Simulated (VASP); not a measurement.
# SrCuO3 (Pm-3m) in VASP: further runs

Runs on SrCuO3. Level: PBEsol. Tasks: single point.

All numbers are computed with VASP 6.6.1; they aren't measurements. Logs are shortened: lines on timing, memory, paths and dates and some standing lists are left out, and cuts for length are marked.

## 1. The cell of the first run

Symmetry: Pm-3m, No. 221, cubic system. Conventional cell: a = 3.706 Å, b = 3.706 Å, c = 3.706 Å, α = 90.00°, β = 90.00°, γ = 90.00°. Sr (site symmetry m-3m) has 12 O at 2.62 Å and 8 Cu at 3.21 Å within 3.5 Å. Within 2.5 Å of Cu (site symmetry m-3m) lie 6 O at 1.85 Å. Within 2.5 Å of O (site symmetry 4/mmm) lie 2 Cu at 1.85 Å.

## 2. Single point, PBEsol

The input, INCAR:

```
SYSTEM = SrCuO3
ALGO = Normal
EDIFF = 1E-6
ENCUT = 520
GGA = PS
ISIF = 2
ISMEAR = -1
LASPH = .True.
LCHARG = .False.
LREAL = .False.
LWAVE = .False.
NBANDS = 28
NELM = 100
PREC = Accurate
SIGMA = 0.1
```

The input, KPOINTS:

```
k-points
0
Gamma
  6 6 6
  0 0 0
```

The input, POSCAR:

```
SrCuO3
1.0
    3.7059354194      0.0000000000      0.0000000000
    0.0000000000      3.7059354194      0.0000000000
    0.0000000000      0.0000000000      3.7059354194
Sr Cu O
1 1 3
Direct
    0.5000000000      0.5000000000      0.5000000000
    0.0000000000      0.0000000000      0.0000000000
    0.5000000000      0.0000000000      0.0000000000
    0.0000000000      0.5000000000      0.0000000000
    0.0000000000      0.0000000000      0.5000000000
```

Potentials or basis: VASP PAW PBE potentials, release 64 (Sr_sv, Cu, O).

The run is started by

```console
$ cat potpaw_PBE.64/Sr_sv/POTCAR potpaw_PBE.64/Cu/POTCAR potpaw_PBE.64/O/POTCAR > POTCAR
$ mpirun -np 1 vasp_std > vasp.out
```

OUTCAR:

```text
SYSTEM = SrCuO3
   EDIFF = 1E-6
   ENCUT = 520
   GGA = PS
   ISIF = 2
   ISMEAR = -1
   LASPH = .True.
   LREAL = .False.
   NELM = 100
   PREC = Accurate

 ion  position               nearest neighbor table
   1  0.500  0.500  0.500-   3 2.62   4 2.62   5 2.62   3 2.62   4 2.62   3 2.62   5 2.62   3 2.62
                             4 2.62   5 2.62   4 2.62   5 2.62   2 3.21   2 3.21   2 3.21   2 3.21
   2  0.000  0.000  0.000-   3 1.85   4 1.85   5 1.85   5 1.85   4 1.85   3 1.85   1 3.21   1 3.21
                             1 3.21   1 3.21   1 3.21   1 3.21   1 3.21   1 3.21
   3  0.500  0.000  0.000-   2 1.85   2 1.85   1 2.62   1 2.62   1 2.62   1 2.62
   4  0.000  0.500  0.000-   2 1.85   2 1.85   1 2.62   1 2.62   1 2.62   1 2.62
   5  0.000  0.000  0.500-   2 1.85   2 1.85   1 2.62   1 2.62   1 2.62   1 2.62

  LATTYP: Found a simple cubic cell.
 ALAT       =     3.7059354194

  Lattice vectors:

 A1 = (   3.7059354194,   0.0000000000,   0.0000000000)
 A2 = (   0.0000000000,   3.7059354194,   0.0000000000)
 A3 = (   0.0000000000,   0.0000000000,   3.7059354194)

Analysis of symmetry for initial positions (statically):
=====================================================================
 Subroutine PRICEL returns:
 Original cell was already a primitive cell.

 Routine SETGRP: Setting up the symmetry group for a
 simple cubic supercell.

 Subroutine GETGRP returns: Found 48 space group operations
 (whereof 48 operations were pure point group operations)
 out of a pool of 48 trial point group operations.

The static configuration has the point symmetry O_h .

Analysis of symmetry for dynamics (positions and initial velocities):
=====================================================================
 Subroutine PRICEL returns:
 Original cell was already a primitive cell.

 Routine SETGRP: Setting up the symmetry group for a
 simple cubic supercell.

 Subroutine GETGRP returns: Found 48 space group operations
 (whereof 48 operations were pure point group operations)
 out of a pool of 48 trial point group operations.

The dynamic configuration has the point symmetry O_h .

 Subroutine INISYM returns: Found 48 space group operations
 (whereof 48 operations are pure point group operations),
 and found     1 'primitive' translations

----------------------------------------------------------------------------------------

[... 93 lines left out ...]
   EDIFF  = 0.1E-05   stopping-criterion for ELM
   LREAL  =      F    real-space projection
   EDIFFG = 0.1E-04   stopping-criterion for IOM
   NSW    =      0    number of steps for IOM
   IBRION =     -1    ionic relax: 0-MD 1-quasi-New 2-CG
   NFREE  =      0    steps in history (QN), initial steepest desc. (CG)
   ISIF   =      2    stress and relaxation
   ISYM   =      2    0-nonsym 1-usesym 2-fastsym
   POTIM  = 0.5000    time-step for ionic-motion
   TEBEG  =    0.0;   TEEND  =   0.0 temperature during run
   PSTRESS=    0.0 pullay stress
   NELECT =      39.0000    total number of electrons
   NUPDOWN=      -1.0000    fix difference up-down
   EMIN   =  10.00;   EMAX   =-10.00  energy-range for DOS
   EFERMI =   0.00;   METHOD = LEGACY
   ISMEAR =    -1;   SIGMA  =   0.10  broadening in eV -4-tet -1-fermi 0-gaus
   EFERMI_NEDOS =   21; number of points for ismear=-14 and -15
   IALGO  =     38    algorithm
   IMIX   =      4    mixing-type and parameters
     AMIX     =   0.40;   BMIX     =  1.00
     AMIX_MAG =   1.60;   BMIX_MAG =  1.00
  volume/ion in A,a.u.               =      10.18        68.69
  Fermi-wavevector in a.u.,A,eV,Ry     =   1.498069  2.830940 30.534346  2.244211
  Thomas-Fermi vector in A             =   2.609876
   LORBIT       =      0    0 simple, 1 ext, 2 COOP (PROOUT), +10 PAW based schemes
   GGA     = PS    functional components
   LHFCALC =     F    Hartree Fock is set to
   AEXX    =    0.0000 exact exchange contribution
   IVDW    =     0    specifies the selected vdW correction
   LEPSILON=     F    determine dielectric tensor
   LRPA    =     F    only Hartree local field effects (RPA)
 non-spin polarized calculation
  energy-cutoff  :      520.00
  volume of cell :       50.90
 maximum number of plane-waves:      1406
 NGX is ok and might be reduce to    28
   NGX = 13   NGY = 13   NGZ = 13

 number of electron      39.0000011 magnetization

 Free energy of the ion-electron system (eV)
  ---------------------------------------------------
  ext. energy  EPLUGINS =         0.00000000
  ---------------------------------------------------
  free energy    TOTEN  =       -28.51255760 eV

  energy without entropy =      -28.40799620  energy(sigma->0) =      -28.46027690

 E-fermi :   4.0850     XC(G=0): -12.2874

 val. band max:        4.0332153480   @ k =   0.3333   0.0000   0.0000
 cond. band min:       4.1062695978   @ k =   0.5000   0.5000   0.0000
 fundamental gap:      0.0730542498
 Fermi energy:         4.0850291371

 k-point     1 :       0.0000    0.0000    0.0000
  band No.  band energies     occupation
      1     -27.5755      2.00000
      2     -14.5036      2.00000
      3     -12.5196      2.00000
      4     -12.5196      2.00000
      5      -9.6751      2.00000
      6      -9.6751      2.00000
[... 609 lines left out ...]
     27      16.3511      0.00000
     28      20.4936      0.00000

------------------------ aborting loop because EDIFF is reached ----------------------------------------

  FORCE on cell =-STRESS in cart. coord.  units (eV):
  Direction    XX          YY          ZZ          XY          YZ          ZX
  --------------------------------------------------------------------------------------
  -------------------------------------------------------------------------------------
  Total        5.6601841      5.6601841      5.6601841      0.0000000      0.0000000     -0.0000000
  in kB      178.1753408    178.1753408    178.1753408      0.0000000      0.0000000     -0.0000000
  external PRESSURE =     178.1753408 kB  Pullay stress =       0.0000000 kB

 VOLUME and BASIS-vectors are now :
 -----------------------------------------------------------------------------
  energy-cutoff  :      520.00
  volume of cell :       50.90
      direct lattice vectors                 reciprocal lattice vectors
     3.705935419  0.000000000  0.000000000     0.269837406  0.000000000  0.000000000
     0.000000000  3.705935419  0.000000000     0.000000000  0.269837406  0.000000000
     0.000000000  0.000000000  3.705935419     0.000000000  0.000000000  0.269837406

 POSITION                                       TOTAL-FORCE (eV/Angst)
 -----------------------------------------------------------------------------------
      1.85297      1.85297      1.85297         0.000000      0.000000      0.000000
      0.00000      0.00000      0.00000         0.000000      0.000000      0.000000
      1.85297      0.00000      0.00000         0.000000      0.000000      0.000000
      0.00000      1.85297      0.00000         0.000000      0.000000      0.000000
      0.00000      0.00000      1.85297         0.000000      0.000000      0.000000
 -----------------------------------------------------------------------------------
    total drift:                               -0.000000      0.000000     -0.000000

  FREE ENERGIE OF THE ION-ELECTRON SYSTEM (eV)
  ---------------------------------------------------
  free  energy   TOTEN  =       -28.5125575996 eV

  energy  without entropy=      -28.4079962031  energy(sigma->0) =      -28.46027690
```

Wall time 29 s (1 thread of Intel Xeon Platinum 8259CL at 2.50GHz (Skylake/Cascade Lake), shared host); peak memory 0.17 GiB.

What came out:

| Item | Value |
| --- | --- |
| Free energy | -28.5126 eV |
| Pressure | 17.8 GPa |
| Band gap on the k mesh | zero (an odd number of electrons rules out a gap without spin polarisation) |

Caveat: the cell stands under pressure; the PAW data sets were made with another functional, which shifts forces and pressure a little; an odd number of electrons without spin polarisation forces a metal; a magnetic or distorted state may lie lower; semilocal functionals often make such compounds metallic where correlation or magnetic order opens a gap, which also shifts bond lengths.

## 3. Single point, PBEsol

This run uses another cell than the first one, of 10.46 Å³/atom.

The input, INCAR:

```
PREC     = Accurate       # precision mode
ENCUT    = 520            # plane-wave cutoff, eV
EDIFF    = 1E-6           # SCF threshold, eV
ISMEAR   = -1             # smearing method
SIGMA    = 0.1            # smearing width, eV
LREAL    = F              # projectors in reciprocal space
LASPH    = T              # aspherical terms in the spheres
NELM     = 80             # most SCF steps
ALGO     = Normal         # electronic algorithm
ISIF     = 2              # what is computed and relaxed
LWAVE    = F              # write WAVECAR
LCHARG   = F              # write CHGCAR
GGA      = PS             # functional
NBANDS   = 28             # bands
```

The input, KPOINTS:

```
Automatic mesh
0
Gamma
  6 6 6
```

POSCAR: that of step 2 with these lines changed.

```diff
@@ -2,5 +2,5 @@
 1.0
-    3.7059354194      0.0000000000      0.0000000000
-    0.0000000000      3.7059354194      0.0000000000
-    0.0000000000      0.0000000000      3.7059354194
+    3.7399367261      0.0000000000      0.0000000000
+    0.0000000000      3.7399367261      0.0000000000
+    0.0000000000      0.0000000000      3.7399367261
 Sr Cu O
```

Potentials or basis: VASP PAW PBE potentials, release 64 (Sr_sv, Cu, O).

The run is started by

```console
$ cat potpaw_PBE.64/Sr_sv/POTCAR potpaw_PBE.64/Cu/POTCAR potpaw_PBE.64/O/POTCAR > POTCAR
$ mpirun -np 1 vasp_std > vasp.out
```

OUTCAR:

```text
PREC = Accurate
   ENCUT = 520
   EDIFF = 1E-6
   ISMEAR = -1
   LREAL = F
   LASPH = T
   NELM = 80
   ISIF = 2
   GGA = PS

 ion  position               nearest neighbor table
   1  0.500  0.500  0.500-   3 2.64   4 2.64   5 2.64   3 2.64   4 2.64   3 2.64   5 2.64   3 2.64
                             4 2.64   5 2.64   4 2.64   5 2.64   2 3.24   2 3.24   2 3.24   2 3.24
   2  0.000  0.000  0.000-   3 1.87   4 1.87   5 1.87   5 1.87   4 1.87   3 1.87   1 3.24   1 3.24
                             1 3.24   1 3.24   1 3.24   1 3.24   1 3.24   1 3.24
   3  0.500  0.000  0.000-   2 1.87   2 1.87   1 2.64   1 2.64   1 2.64   1 2.64
   4  0.000  0.500  0.000-   2 1.87   2 1.87   1 2.64   1 2.64   1 2.64   1 2.64
   5  0.000  0.000  0.500-   2 1.87   2 1.87   1 2.64   1 2.64   1 2.64   1 2.64

  LATTYP: Found a simple cubic cell.
 ALAT       =     3.7399367261

  Lattice vectors:

 A1 = (   3.7399367261,   0.0000000000,   0.0000000000)
 A2 = (   0.0000000000,   3.7399367261,   0.0000000000)
 A3 = (   0.0000000000,   0.0000000000,   3.7399367261)

Analysis of symmetry for initial positions (statically):
=====================================================================
 Subroutine PRICEL returns:
 Original cell was already a primitive cell.

 Routine SETGRP: Setting up the symmetry group for a
 simple cubic supercell.

 Subroutine GETGRP returns: Found 48 space group operations
 (whereof 48 operations were pure point group operations)
 out of a pool of 48 trial point group operations.

The static configuration has the point symmetry O_h .

Analysis of symmetry for dynamics (positions and initial velocities):
=====================================================================
 Subroutine PRICEL returns:
 Original cell was already a primitive cell.

 Routine SETGRP: Setting up the symmetry group for a
 simple cubic supercell.

 Subroutine GETGRP returns: Found 48 space group operations
 (whereof 48 operations were pure point group operations)
 out of a pool of 48 trial point group operations.

The dynamic configuration has the point symmetry O_h .

 Subroutine INISYM returns: Found 48 space group operations
 (whereof 48 operations are pure point group operations),
 and found     1 'primitive' translations

----------------------------------------------------------------------------------------

                                     Primitive cell

  volume of cell :      52.3110

  direct lattice vectors                    reciprocal lattice vectors
     3.739936726  0.000000000  0.000000000     0.267384203  0.000000000  0.000000000
     0.000000000  3.739936726  0.000000000     0.000000000  0.267384203  0.000000000
     0.000000000  0.000000000  3.739936726     0.000000000  0.000000000  0.267384203

  length of vectors
     3.739936726  3.739936726  3.739936726     0.267384203  0.267384203  0.267384203

  position of ions in fractional coordinates (direct lattice)
     0.500000000  0.500000000  0.500000000
     0.000000000  0.000000000  0.000000000
     0.500000000  0.000000000  0.000000000
     0.000000000  0.500000000  0.000000000
     0.000000000  0.000000000  0.500000000

  ion indices of the primitive-cell ions
   primitive index   ion index
[... 29 lines left out ...]

 Found     20 irreducible k-points:

 Following reciprocal coordinates:
            Coordinates               Weight
  0.000000  0.000000  0.000000      1.000000
  0.166667  0.000000  0.000000      6.000000
  0.333333  0.000000  0.000000      6.000000
  0.500000  0.000000  0.000000      3.000000
  0.166667  0.166667  0.000000     12.000000
  0.333333  0.166667  0.000000     24.000000
[... 12 lines left out ...]
  0.500000  0.500000  0.333333      6.000000
  0.500000  0.500000  0.500000      1.000000
   k-points           NKPTS =     20   k-points in BZ     NKDIM =     20   number of bands    NBANDS=     28
   number of dos      NEDOS =    301   number of ions     NIONS =      5
   total plane-waves  NPLWV =  21952
   dimension x,y,z NGX =    28 NGY =   28 NGZ =   28
   dimension x,y,z NGXF=    56 NGYF=   56 NGZF=   56
   ions per type =               1   1   3
   NGX,Y,Z   is equivalent  to a cutoff of  12.45, 12.45, 12.45 a.u.
   NGXF,Y,Z  is equivalent  to a cutoff of  24.89, 24.89, 24.89 a.u.
 SYSTEM =  unknown system
   PREC   = accura    normal or accurate (medium, high low for compatibility)
   ISTART =      0    job   : 0-new  1-cont  2-samecut
   ICHARG =      2    charge: 1-file 2-atom 10-const
   ISPIN  =      1    spin polarized calculation?
   LNONCOLLINEAR =      F non collinear calculations
   LSORBIT =      F    spin-orbit coupling
   LASPH  =      T    aspherical Exc in radial PAW
   ENCUT  =  520.0 eV  38.22 Ry    6.18 a.u.   6.95  6.95  6.95*2*pi/ulx,y,z
   NELM   =     80;   NELMIN=  2; NELMDL= -5     # of ELM steps
   EDIFF  = 0.1E-05   stopping-criterion for ELM
   LREAL  =      F    real-space projection
   EDIFFG = 0.1E-04   stopping-criterion for IOM
   NSW    =      0    number of steps for IOM
   IBRION =     -1    ionic relax: 0-MD 1-quasi-New 2-CG
   NFREE  =      0    steps in history (QN), initial steepest desc. (CG)
   ISIF   =      2    stress and relaxation
   ISYM   =      2    0-nonsym 1-usesym 2-fastsym
   POTIM  = 0.5000    time-step for ionic-motion
   TEBEG  =    0.0;   TEEND  =   0.0 temperature during run
   PSTRESS=    0.0 pullay stress
   NELECT =      39.0000    total number of electrons
   NUPDOWN=      -1.0000    fix difference up-down
   EMIN   =  10.00;   EMAX   =-10.00  energy-range for DOS
   EFERMI =   0.00;   METHOD = LEGACY
   ISMEAR =    -1;   SIGMA  =   0.10  broadening in eV -4-tet -1-fermi 0-gaus
   EFERMI_NEDOS =   21; number of points for ismear=-14 and -15
   IALGO  =     38    algorithm
   IMIX   =      4    mixing-type and parameters
     AMIX     =   0.40;   BMIX     =  1.00
     AMIX_MAG =   1.60;   BMIX_MAG =  1.00
  volume/ion in A,a.u.               =      10.46        70.60
  Fermi-wavevector in a.u.,A,eV,Ry     =   1.484450  2.805203 29.981669  2.203590
  Thomas-Fermi vector in A             =   2.597985
   LORBIT       =      0    0 simple, 1 ext, 2 COOP (PROOUT), +10 PAW based schemes
   GGA     = PS    functional components
   LHFCALC =     F    Hartree Fock is set to
   AEXX    =    0.0000 exact exchange contribution
   IVDW    =     0    specifies the selected vdW correction
   LEPSILON=     F    determine dielectric tensor
   LRPA    =     F    only Hartree local field effects (RPA)
 non-spin polarized calculation
  energy-cutoff  :      520.00
  volume of cell :       52.31
 maximum number of plane-waves:      1434
 NGX is ok and might be reduce to    28
   NGX = 13   NGY = 13   NGZ = 13

 number of electron      38.9999993 magnetization

 Free energy of the ion-electron system (eV)
  ---------------------------------------------------
  ext. energy  EPLUGINS =         0.00000000
  ---------------------------------------------------
  free energy    TOTEN  =       -28.64650183 eV

  energy without entropy =      -28.53492023  energy(sigma->0) =      -28.59071103

 E-fermi :   3.8123     XC(G=0): -12.1320

 val. band max:        3.7614777690   @ k =   0.5000   0.3333   0.3333
 cond. band min:       3.8234391626   @ k =   0.5000   0.5000   0.1667
 fundamental gap:      0.0619613936
 Fermi energy:         3.8123457390

 k-point     1 :       0.0000    0.0000    0.0000
  band No.  band energies     occupation
      1     -27.9107      2.00000
      2     -14.5991      2.00000
      3     -12.6834      2.00000
      4     -12.6834      2.00000
      5      -9.9936      2.00000
      6      -9.9936      2.00000
[... 609 lines left out ...]
     27      15.8236      0.00000
     28      19.8829      0.00000

------------------------ aborting loop because EDIFF is reached ----------------------------------------

  FORCE on cell =-STRESS in cart. coord.  units (eV):
  Direction    XX          YY          ZZ          XY          YZ          ZX
  --------------------------------------------------------------------------------------
  -------------------------------------------------------------------------------------
  Total        3.8821599      3.8821599      3.8821599     -0.0000000      0.0000000     -0.0000000
  in kB      118.9025685    118.9025685    118.9025685     -0.0000000      0.0000000     -0.0000000
  external PRESSURE =     118.9025685 kB  Pullay stress =       0.0000000 kB

 VOLUME and BASIS-vectors are now :
 -----------------------------------------------------------------------------
  energy-cutoff  :      520.00
  volume of cell :       52.31
      direct lattice vectors                 reciprocal lattice vectors
     3.739936726  0.000000000  0.000000000     0.267384203  0.000000000  0.000000000
     0.000000000  3.739936726  0.000000000     0.000000000  0.267384203  0.000000000
     0.000000000  0.000000000  3.739936726     0.000000000  0.000000000  0.267384203

 POSITION                                       TOTAL-FORCE (eV/Angst)
 -----------------------------------------------------------------------------------
      1.86997      1.86997      1.86997         0.000000      0.000000      0.000000
      0.00000      0.00000      0.00000         0.000000      0.000000      0.000000
      1.86997      0.00000      0.00000         0.000000      0.000000      0.000000
      0.00000      1.86997      0.00000         0.000000      0.000000      0.000000
      0.00000      0.00000      1.86997         0.000000      0.000000      0.000000
 -----------------------------------------------------------------------------------
    total drift:                               -0.000000      0.000000     -0.000000

  FREE ENERGIE OF THE ION-ELECTRON SYSTEM (eV)
  ---------------------------------------------------
  free  energy   TOTEN  =       -28.6465018277 eV

  energy  without entropy=      -28.5349202301  energy(sigma->0) =      -28.59071103
```

It took 34 s on 1 thread of Intel Xeon Platinum 8259CL at 2.50GHz (Skylake/Cascade Lake), shared host; peak memory 0.17 GiB.

What came out:

```yaml
Free_energy: -28.6465 eV
Pressure: 11.9 GPa
Band_gap_on_the_k_mesh: zero (an odd number of electrons rules out a gap without spin polarisation)
```

Levels at points of the mesh, in eV from the Fermi level:
```tsv
k point	band 15	band 16	band 17	band 18	band 19	band 20	band 21	band 22	band 23	band 24
(0.00, 0.00, 0.00)	-2.56	-1.16	-1.16	-1.16	-0.40	-0.40	-0.40	5.97	5.97	7.49
(0.50, 0.00, 0.00)	-2.55	-2.13	-1.03	-1.03	-0.43	-0.43	0.12	8.16	8.51	9.09
(0.50, 0.50, 0.00)	-1.51	-1.44	-1.42	-0.86	-0.86	0.04	2.50	9.05	9.20	10.75
(0.50, 0.50, 0.50)	-0.82	-0.82	0.14	0.14	0.14	2.51	2.51	7.83	7.83	7.83
```

Caveat: the cell stands under pressure; the PAW data sets were made with another functional, which shifts forces and pressure a little; an odd number of electrons without spin polarisation forces a metal; a magnetic or distorted state may lie lower; semilocal functionals often make such compounds metallic where correlation or magnetic order opens a gap, which also shifts bond lengths.

[end of part 1 of 2]
